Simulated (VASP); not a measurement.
# CuSi31 (a cell with a defect) in VASP: notebook, part 2 of 3

VASP 6.6.1. Earlier steps stand in the parts before.

## Step 3: Single point, LDA

Input file INCAR:

```
PREC = Accurate
ENCUT = 520
EDIFF = 1E-6
ISMEAR = -1
SIGMA = 0.01
LREAL = Auto
LASPH = True
NELM = 120
ALGO = Normal
ISIF = 2
LWAVE = False
LCHARG = True
GGA = CA
LELF = True
LVHAR = True
NELECT = 134.0
NBANDS = 90
GGA_COMPAT = False
```

Input file KPOINTS:

```
Automatic mesh
0
Gamma
  1 1 1
  0.25 0.25 0.25
```

Input file POSCAR:

```
CuSi31
1.0
   -5.4697269702      5.4697269702      5.4697269702
    5.4697269702     -5.4697269702      5.4697269702
    5.4697269702      5.4697269702     -5.4697269702
Si Cu
31 1
Direct
    0.0051840592      0.0032792751      0.2535324626
    0.0051347888      0.2534280635      0.0033933615
   -0.0052333668      0.4980349124      0.7482835096
   -0.0053029241      0.7482866105      0.4982030262
    0.2423007463     -0.0077248440     -0.0077406567
    0.2496487969      0.2505435575      0.7452837073
    0.2627764367      0.5176690528      0.5176222984
    0.2497665264      0.7454231121      0.2506431293
    0.4999141981      0.0064971252      0.7490361914
    0.5000412761      0.2440602810      0.4812390413
    0.4998460968      0.4809245704      0.2438607771
    0.4999511935      0.7488852013      0.0067452067
    0.7500599966     -0.0045422922      0.5006935769
    0.7573366903      0.2498126214      0.2498414050
    0.7501565159      0.5007310423     -0.0044285962
    0.7371114486      0.7548546702      0.7550296281
   -0.0001262009     -0.0006387606      0.4993861652
    0.0162378230      0.2570911826      0.2572419800
    0.0000044271      0.4994022389     -0.0005382518
   -0.0166597544      0.7406355954      0.7408236606
    0.2471534699     -0.0077254233      0.2430169814
    0.2470178938      0.2429893357     -0.0079128424
    0.2491946636      0.5030407240      0.7558127128
    0.2490319913      0.7557552440      0.5030222628
    0.4998453096     -0.0007384862     -0.0005535211
    0.4998980264      0.2580943574      0.7416810288
    0.4998409168      0.7414202456      0.2582142599
    0.7507163695      0.0065599616      0.7537897336
    0.7527482688      0.2449523231      0.4958688151
    0.7527946916      0.4958902993      0.2450572985
    0.7507957418      0.7538249972      0.0067343857
    0.4999576954      0.4993706960      0.4992720525
```

Potentials or basis: VASP PAW LDA potentials, release 64 (Si, Cu).

The run is started by

```bash
$ cat potpaw_LDA.64/Si/POTCAR potpaw_LDA.64/Cu/POTCAR > POTCAR
$ mpirun -np 1 vasp_std > vasp.out
```

OUTCAR:

```text
PREC = Accurate
   ENCUT = 520
   EDIFF = 1E-6
   ISMEAR = -1
   LREAL = Auto
   LASPH = True
   NELM = 120
   ISIF = 2
   GGA = CA
   NELECT = 134.0

 ion  position               nearest neighbor table
   1  0.005  0.003  0.254-  17 2.36  18 2.36  21 2.36  31 2.37
   2  0.005  0.253  0.003-  19 2.36  18 2.36  22 2.36  28 2.37
   3  0.995  0.498  0.748-  19 2.36  20 2.36  29 2.36  23 2.37
   4  0.995  0.748  0.498-  17 2.36  20 2.36  30 2.36  24 2.37
   5  0.242  0.992  0.992-  21 2.36  22 2.36  25 2.40  20 2.41
   6  0.250  0.251  0.745-  17 2.36  26 2.36  23 2.36  22 2.37
[... 24 lines left out ...]
  31  0.751  0.754  0.007-  16 2.35  12 2.36  15 2.36   1 2.37
  32  0.500  0.499  0.499-  11 2.37  10 2.37   7 2.37  16 2.37

  LATTYP: Found a body centered cubic cell.
 ALAT       =    10.9394539404

  Lattice vectors:

 A1 = (  -5.4697269702,   5.4697269702,   5.4697269702)
 A2 = (   5.4697269702,  -5.4697269702,   5.4697269702)
 A3 = (   5.4697269702,   5.4697269702,  -5.4697269702)

Analysis of symmetry for initial positions (statically):
=====================================================================
 Subroutine PRICEL returns:
 Original cell was already a primitive cell.

 Routine SETGRP: Setting up the symmetry group for a
 body centered cubic supercell.

 Subroutine GETGRP returns: Found  1 space group operations
 (whereof  1 operations were pure point group operations)
 out of a pool of 48 trial point group operations.

The static configuration has the point symmetry C_1 .

Analysis of symmetry for dynamics (positions and initial velocities):
=====================================================================
 Subroutine PRICEL returns:
 Original cell was already a primitive cell.

 Routine SETGRP: Setting up the symmetry group for a
 body centered cubic supercell.

 Subroutine GETGRP returns: Found  1 space group operations
 (whereof  1 operations were pure point group operations)
 out of a pool of 48 trial point group operations.

The dynamic configuration has the point symmetry C_1 .

 Subroutine INISYM returns: Found  1 space group operations
 (whereof  1 operations are pure point group operations),
 and found     1 'primitive' translations

----------------------------------------------------------------------------------------

                                     Primitive cell

  volume of cell :     654.5713

  direct lattice vectors                    reciprocal lattice vectors
    -5.469726970  5.469726970  5.469726970     0.000000000  0.091412241  0.091412241
     5.469726970 -5.469726970  5.469726970     0.091412241  0.000000000  0.091412241
     5.469726970  5.469726970 -5.469726970     0.091412241  0.091412241  0.000000000

  length of vectors
     9.473845016  9.473845016  9.473845016     0.129276431  0.129276431  0.129276431

  position of ions in fractional coordinates (direct lattice)
     0.005184059  0.003279275  0.253532463
     0.005134789  0.253428064  0.003393362
     0.994766633  0.498034912  0.748283510
     0.994697076  0.748286611  0.498203026
     0.242300746  0.992275156  0.992259343
     0.249648797  0.250543558  0.745283707
[... 24 lines left out ...]
     0.750795742  0.753824997  0.006734386
     0.499957695  0.499370696  0.499272052

  ion indices of the primitive-cell ions
   primitive index   ion index
                 1           1
                 2           2
                 3           3
                 4           4
                 5           5
                 6           6
[... 24 lines left out ...]
                31          31
                32          32

----------------------------------------------------------------------------------------

 KPOINTS: Automatic mesh

Automatic generation of k-mesh.
 Grid dimensions read from file:
 generate k-points for:    1    1    1

 Generating k-lattice:

  Cartesian coordinates                     Fractional coordinates (reciprocal lattice)
     0.000000000  0.091412241  0.091412241     1.000000000  0.000000000  0.000000000
     0.091412241  0.000000000  0.091412241     0.000000000  1.000000000  0.000000000
     0.091412241  0.091412241  0.000000000     0.000000000  0.000000000  1.000000000

  Length of vectors
     0.129276431  0.129276431  0.129276431

  Shift w.r.t. Gamma in fractional coordinates (k-lattice)
     0.250000000  0.250000000  0.250000000

 Subroutine IBZKPT returns following result:
 ===========================================

 Found      1 irreducible k-points:

 Following reciprocal coordinates:
            Coordinates               Weight
  0.250000  0.250000  0.250000      2.000000
   k-points           NKPTS =      1   k-points in BZ     NKDIM =      1   number of bands    NBANDS=     90
   number of dos      NEDOS =    301   number of ions     NIONS =     32
   total plane-waves  NPLWV = 343000
   dimension x,y,z NGX =    70 NGY =   70 NGZ =   70
   dimension x,y,z NGXF=   140 NGYF=  140 NGZF=  140
   ions per type =              31   1
   NGX,Y,Z   is equivalent  to a cutoff of  12.28, 12.28, 12.28 a.u.
   NGXF,Y,Z  is equivalent  to a cutoff of  24.57, 24.57, 24.57 a.u.
 SYSTEM =  unknown system
   PREC   = accura    normal or accurate (medium, high low for compatibility)
   ISTART =      0    job   : 0-new  1-cont  2-samecut
   ICHARG =      2    charge: 1-file 2-atom 10-const
   ISPIN  =      1    spin polarized calculation?
   LNONCOLLINEAR =      F non collinear calculations
   LSORBIT =      F    spin-orbit coupling
   LASPH  =      T    aspherical Exc in radial PAW
   ENCUT  =  520.0 eV  38.22 Ry    6.18 a.u.  17.62 17.62 17.62*2*pi/ulx,y,z
   NELM   =    120;   NELMIN=  2; NELMDL= -5     # of ELM steps
   EDIFF  = 0.1E-05   stopping-criterion for ELM
   LREAL  =      T    real-space projection
   EDIFFG = 0.1E-04   stopping-criterion for IOM
   NSW    =      0    number of steps for IOM
   IBRION =     -1    ionic relax: 0-MD 1-quasi-New 2-CG
   NFREE  =      0    steps in history (QN), initial steepest desc. (CG)
   ISIF   =      2    stress and relaxation
   ISYM   =      2    0-nonsym 1-usesym 2-fastsym
   POTIM  = 0.5000    time-step for ionic-motion
   TEBEG  =    0.0;   TEEND  =   0.0 temperature during run
   PSTRESS=    0.0 pullay stress
   NELECT =     134.0000    total number of electrons
   NUPDOWN=      -1.0000    fix difference up-down
   EMIN   =  10.00;   EMAX   =-10.00  energy-range for DOS
   EFERMI =   0.00;   METHOD = LEGACY
   ISMEAR =    -1;   SIGMA  =   0.01  broadening in eV -4-tet -1-fermi 0-gaus
   EFERMI_NEDOS =   21; number of points for ismear=-14 and -15
   IALGO  =     38    algorithm
   IMIX   =      4    mixing-type and parameters
     AMIX     =   0.40;   BMIX     =  1.00
     AMIX_MAG =   1.60;   BMIX_MAG =  1.00
  volume/ion in A,a.u.               =      20.46       138.04
  Fermi-wavevector in a.u.,A,eV,Ry     =   0.964845  1.823292 12.666010  0.930925
  Thomas-Fermi vector in A             =   2.094511
   LORBIT       =      0    0 simple, 1 ext, 2 COOP (PROOUT), +10 PAW based schemes
   GGA     = CA    functional components
   LHFCALC =     F    Hartree Fock is set to
   AEXX    =    0.0000 exact exchange contribution
   IVDW    =     0    specifies the selected vdW correction
   LEPSILON=     F    determine dielectric tensor
   LRPA    =     F    only Hartree local field effects (RPA)
 non-spin polarized calculation
  energy-cutoff  :      520.00
  volume of cell :      654.57
 maximum number of plane-waves:     17604
 NGX is ok and might be reduce to    70
   NGX = 35   NGY = 35   NGZ = 35

 number of electron     134.0000013 magnetization

 Free energy of the ion-electron system (eV)
  ---------------------------------------------------
  ext. energy  EPLUGINS =         0.00000000
  ---------------------------------------------------
  free energy    TOTEN  =      -190.06559629 eV

  energy without entropy =     -190.06559604  energy(sigma->0) =     -190.06559616

 E-fermi :   5.5247     XC(G=0):  -9.5118

 val. band max:        5.3771058370   @ k =   0.2500   0.2500   0.2500
 cond. band min:       5.6781622179   @ k =   0.2500   0.2500   0.2500
 fundamental gap:      0.3010563808
 Fermi energy:         5.5247144965

 k-point     1 :       0.2500    0.2500    0.2500
  band No.  band energies     occupation
      1      -5.5408      2.00000
      2      -5.5399      2.00000
      3      -5.5166      2.00000
      4      -5.3065      2.00000
      5      -3.6881      2.00000
      6      -3.6873      2.00000
[... 71 lines left out ...]
     78       7.1047      0.00000
     79       7.1491      0.00000
 [bands above 79 left out]

------------------------ aborting loop because EDIFF is reached ----------------------------------------

  FORCE on cell =-STRESS in cart. coord.  units (eV):
  Direction    XX          YY          ZZ          XY          YZ          ZX
  --------------------------------------------------------------------------------------
  -------------------------------------------------------------------------------------
  Total      -14.7450272    -28.5038519    -28.5193519      0.0018057     -0.0039734     -0.0228287
  in kB      -36.0910257    -69.7681487    -69.8060877      0.0044198     -0.0097255     -0.0558773
  external PRESSURE =     -58.5550874 kB  Pullay stress =       0.0000000 kB

 VOLUME and BASIS-vectors are now :
 -----------------------------------------------------------------------------
  energy-cutoff  :      520.00
  volume of cell :      654.57
      direct lattice vectors                 reciprocal lattice vectors
    -5.469726970  5.469726970  5.469726970     0.000000000  0.091412241  0.091412241
     5.469726970 -5.469726970  5.469726970     0.091412241  0.000000000  0.091412241
     5.469726970  5.469726970 -5.469726970     0.091412241  0.091412241  0.000000000

 POSITION                                       TOTAL-FORCE (eV/Angst)
 -----------------------------------------------------------------------------------
      1.37633      1.39717     -1.34046        -0.001469      0.004859      0.000607
      1.37666     -1.33954      1.39571        -0.002059     -0.004096      0.005493
      1.37592      6.80989      4.07231        -0.001688      0.000099     -0.007953
      1.37724      4.07283      6.80861        -0.002709     -0.004337     -0.004829
      9.52954      1.32523      1.32541         0.011887      0.005126      0.005831
      4.08139      4.07160     -1.34058         0.000595     -0.005153      0.003326
[... 24 lines left out ...]
      0.05340      0.02027      8.19303        -0.003649      0.002604     -0.012438
      2.72767      2.73409      2.73517         0.009346      0.001492     -0.000288
 -----------------------------------------------------------------------------------
    total drift:                                0.009582     -0.005170     -0.003074

  FREE ENERGIE OF THE ION-ELECTRON SYSTEM (eV)
  ---------------------------------------------------
  free  energy   TOTEN  =      -190.0655962876 eV

  energy  without entropy=     -190.0655960373  energy(sigma->0) =     -190.06559616
```

It took 96 s on 1 thread of Intel Xeon 6975P-C (Granite Rapids), shared host; peak memory 0.54 GiB.

Results:

| Quantity | Value |
| --- | --- |
| Free energy | -190.0656 eV |
| Largest force | 0.136 eV/Å |

Forces in eV/Å, atoms in the order of the input:
```
Si  -0.001  0.005  0.001
Si  -0.002 -0.004  0.005
Si  -0.002  0.000 -0.008
Si  -0.003 -0.004 -0.005
Si   0.012  0.005  0.006
Si   0.001 -0.005  0.003
Si  -0.094  0.067  0.058
Si   0.002  0.000 -0.011
Si  -0.017  0.003 -0.006
Si   0.092 -0.066  0.056
Si   0.095  0.067 -0.059
Si  -0.017 -0.009  0.008
Si   0.002  0.010 -0.006
Si   0.014 -0.002 -0.004
Si   0.001 -0.001  0.008
Si  -0.098 -0.071 -0.062
Si  -0.001  0.002 -0.001
Si   0.002 -0.007  0.001
Si  -0.001 -0.001 -0.002
Si  -0.003  0.005  0.014
Si   0.009 -0.002 -0.001
Si   0.004  0.003 -0.012
Si  -0.005  0.004 -0.002
Si  -0.003 -0.002  0.012
Si  -0.001 -0.001  0.001
Si  -0.001  0.008 -0.005
Si   0.004 -0.009  0.015
Si  -0.003 -0.004  0.002
Si   0.007 -0.001  0.011
Si   0.004  0.006 -0.003
Si  -0.004  0.003 -0.012
Cu   0.009  0.001  0.000
```

Levels at points of the mesh, in eV from the Fermi level:
| k point | band 64 | band 65 | band 66 | band 67 | band 68 | band 69 | band 70 | band 71 |
| --- | --- | --- | --- | --- | --- | --- | --- | --- |
| (0.25, 0.25, 0.25) | -0.78 | -0.78 | -0.72 | -0.15 | 0.15 | 0.16 | 1.36 | 1.37 |

Caveat: the k points lie up to 0.81 Å⁻¹ apart; the cell carries a net charge on a neutralising background, which shifts energy and pressure; the cell is charged against a uniform background, so pressure and absolute levels hang on convention.

## Step 4: Single point, PBE

Input file INCAR:

```
SYSTEM = CuSi31
PREC = Accurate
ENCUT = 520
EDIFF = 1E-6
ISMEAR = 0
SIGMA = 0.01
LREAL = Auto
LASPH = .TRUE.
NELM = 120
ALGO = Normal
ISIF = 2
LWAVE = .FALSE.
LCHARG = .FALSE.
GGA = PE
NBANDS = 90
NELECT = 136.0
GGA_COMPAT = .FALSE.
```

KPOINTS is that of step 3.

Input file POSCAR:

```
CuSi31
1.0
   -5.4697269702      5.4697269702      5.4697269702
    5.4697269702     -5.4697269702      5.4697269702
    5.4697269702      5.4697269702     -5.4697269702
Si Cu
31 1
Direct
   -0.0020138439     -0.0013588183      0.2468044282
   -0.0020071968      0.2474199022     -0.0019976349
    0.0039180000      0.5014931269      0.7498642710
    0.0039324193      0.7504604699      0.5008195404
    0.2577537068      0.0082416957      0.0076411057
    0.2519884921      0.2503235407      0.7526474428
    0.2466762978      0.4843171168      0.4836276700
    0.2519609331      0.7532009637      0.2496363107
    0.5008432744     -0.0075733854      0.7487291018
    0.5012840417      0.2625244749      0.5161302250
    0.5013439407      0.5169251930      0.2621097182
    0.5008240115      0.7493083494     -0.0082623806
    0.7498610855      0.0021647956      0.4985695426
    0.7439238219      0.2513039570      0.2506958640
    0.7498029996      0.4991785602      0.0015114991
    0.7549715662      0.7380322735      0.7373094482
    0.0008857585      0.0003149770      0.4996839242
   -0.0111202061      0.2457784763      0.2451349568
    0.0008378732      0.5002735414     -0.0003089496
    0.0128546514      0.7575225657      0.7568762861
    0.2555076855      0.0088880125      0.2579184715
    0.2555823154      0.2585821755      0.0084287111
    0.2511439077      0.4967383737      0.7415980703
    0.2511914594      0.7422778187      0.4961240880
    0.5008281227      0.0003210186     -0.0002921922
    0.5008878623      0.2430599091      0.7544243244
    0.5009288476      0.7551061364      0.2424407295
    0.7504270878     -0.0082608772      0.7456440867
    0.7465233418      0.2542787586      0.5033802527
    0.7464790327      0.5039821402      0.2536806040
    0.7504197531      0.7462778308     -0.0089456783
    0.5003629020      0.4998867087      0.4993770894
```

Potentials or basis: VASP PAW PBE potentials, release 64 (Si, Cu).

The run is started by

```bash
$ cat potpaw_PBE.64/Si/POTCAR potpaw_PBE.64/Cu/POTCAR > POTCAR
$ mpirun -np 1 vasp_std > vasp.out
```

It took 98 s on 1 thread of Intel Xeon 6975P-C (Granite Rapids), shared host; peak memory 0.66 GiB.

Results (log left out):

| Item | Value |
| --- | --- |
| Free energy | -161.6303 eV |
| Largest force | 0.040 eV/Å |

Forces on the atoms (eV/Å):
```
Si  -0.001 -0.002 -0.002
Si  -0.001  0.000 -0.003
Si   0.000 -0.007 -0.001
Si   0.003  0.000 -0.007
Si  -0.003  0.001  0.001
Si   0.001  0.002  0.000
Si   0.013 -0.022 -0.024
Si   0.002  0.004  0.001
Si   0.001  0.000  0.002
Si  -0.019  0.014 -0.029
Si  -0.026 -0.029  0.011
Si   0.002  0.001  0.002
Si  -0.001 -0.001 -0.003
Si   0.000 -0.001  0.000
Si  -0.001 -0.005  0.001
Si   0.020  0.015  0.011
Si   0.001  0.000  0.002
Si   0.000  0.001 -0.002
Si   0.000  0.004  0.001
Si   0.002  0.005  0.003
Si  -0.001  0.001  0.004
Si   0.000  0.001  0.004
Si   0.001  0.003  0.005
Si   0.000  0.003  0.002
Si  -0.001  0.000  0.000
Si  -0.002  0.001 -0.002
Si   0.002 -0.003  0.001
Si   0.003  0.005  0.002
Si  -0.002 -0.003  0.003
Si  -0.001  0.001  0.001
Si   0.002  0.000  0.005
Cu   0.007  0.010  0.012
```

Levels at points of the mesh, in eV from the Fermi level:
| k point | band 64 | band 65 | band 66 | band 67 | band 68 | band 69 | band 70 | band 71 | band 72 | band 73 |
| --- | --- | --- | --- | --- | --- | --- | --- | --- | --- | --- |
| (0.25, 0.25, 0.25) | -0.97 | -0.95 | -0.89 | -0.07 | -0.07 | 0.22 | 1.26 | 1.27 | 1.28 | 1.29 |

Caveat: the k points lie up to 0.81 Å⁻¹ apart; the cell carries a net charge on a neutralising background, which shifts energy and pressure; the cell is charged against a uniform background, so pressure and absolute levels hang on convention.

[end of part 2 of 3]
